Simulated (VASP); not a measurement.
**Hf3H: relaxation of the atoms with PBEsol**

Slab: Hf3H, a slab with vacuum.

```
CELL_PARAMETERS angstrom
3.12407 0.00000 0.00000
-1.56203 2.70552 0.00000
0.00000 0.00000 24.10158
ATOMIC_POSITIONS crystal
Hf 0.66667 0.33333 0.35267
Hf 0.33333 0.66667 0.45313
Hf 0.00000 0.00000 0.55359
H 0.33333 0.66667 0.59508
```

```json
{
  "Program": "VASP 6.6.1",
  "Task": "relaxation of the atoms",
  "Functional": "PBEsol",
  "Potentials or basis": "VASP PAW PBE potentials, release 64 (Hf_pv, H)",
  "Cutoff": "520 eV",
  "k mesh": "9 × 9 × 1",
  "Occupations": "gaussian, width 0.1 eV",
  "Spin": "no spin polarisation",
  "Dipole correction": "yes",
  "Atoms held fixed (from 0)": "[0]",
  "Further INCAR settings": "ALGO = Normal; EDIFF = 1e-06; IBRION = 2; EDIFFG = -0.03; NSW = 90"
}
```

```json
{"Energy gained by relaxing": "6.5 meV/atom", "Ionic steps": "11"}
```

Step by step:
| step | energy change (eV) | largest force on free atoms (eV/Å) | pressure (GPa) |
| --- | --- | --- | --- |
| 1 | 0.0000 | 0.5052 | -0.13 |
| 2 | -0.0124 | 0.2290 | -0.20 |
| 3 | -0.0160 | 0.2189 | -0.24 |
| 4 | -0.0190 | 0.1553 | -0.26 |
| 5 | -0.0211 | 0.0805 | -0.31 |
| 6 | -0.0212 | 0.1085 | -0.33 |
| 7 | -0.0222 | 0.0870 | -0.36 |
| 8 | -0.0245 | 0.0886 | -0.48 |
| 9 | -0.0247 | 0.1430 | -0.74 |
| 10 | -0.0253 | 0.1183 | -0.64 |
| 11 | -0.0260 | 0.0200 | -0.69 |

Final structure:
```cif
data_structure
_symmetry_space_group_name_H-M 'P 1'
_symmetry_Int_Tables_number 1
_cell_length_a 3.1241
_cell_length_b 3.1241
_cell_length_c 24.1016
_cell_angle_alpha 90.000
_cell_angle_beta 90.000
_cell_angle_gamma 120.000
_cell_volume 203.71
loop_
_atom_site_label
_atom_site_type_symbol
_atom_site_fract_x
_atom_site_fract_y
_atom_site_fract_z
_atom_site_occupancy
Hf1 Hf 0.66667 0.33333 0.35267 1
Hf2 Hf 0.33333 0.66667 0.45228 1
Hf3 Hf 0.00000 0.00000 0.55612 1
H1 H 0.33333 0.66667 0.60073 1
```

Levels at points of the mesh, in eV from the Fermi level:
```
           k point  band 11  band 12  band 13  band 14  band 15  band 16  band 17  band 18  band 19
(0.00, 0.00, 0.00)    -6.25    -4.41    -1.53    -0.12     0.55     1.10     1.10     1.27     1.48
```

Wall time 4.2 min on 1 thread of Intel(R) Xeon(R) 6975P-C (Granite Rapids), on a shared host, peak memory 0.33 GiB.

Caveat: the PAW data sets were made with another functional, which shifts forces and pressure a little; spin-orbit coupling is left out, which moves the levels of the heavy elements.
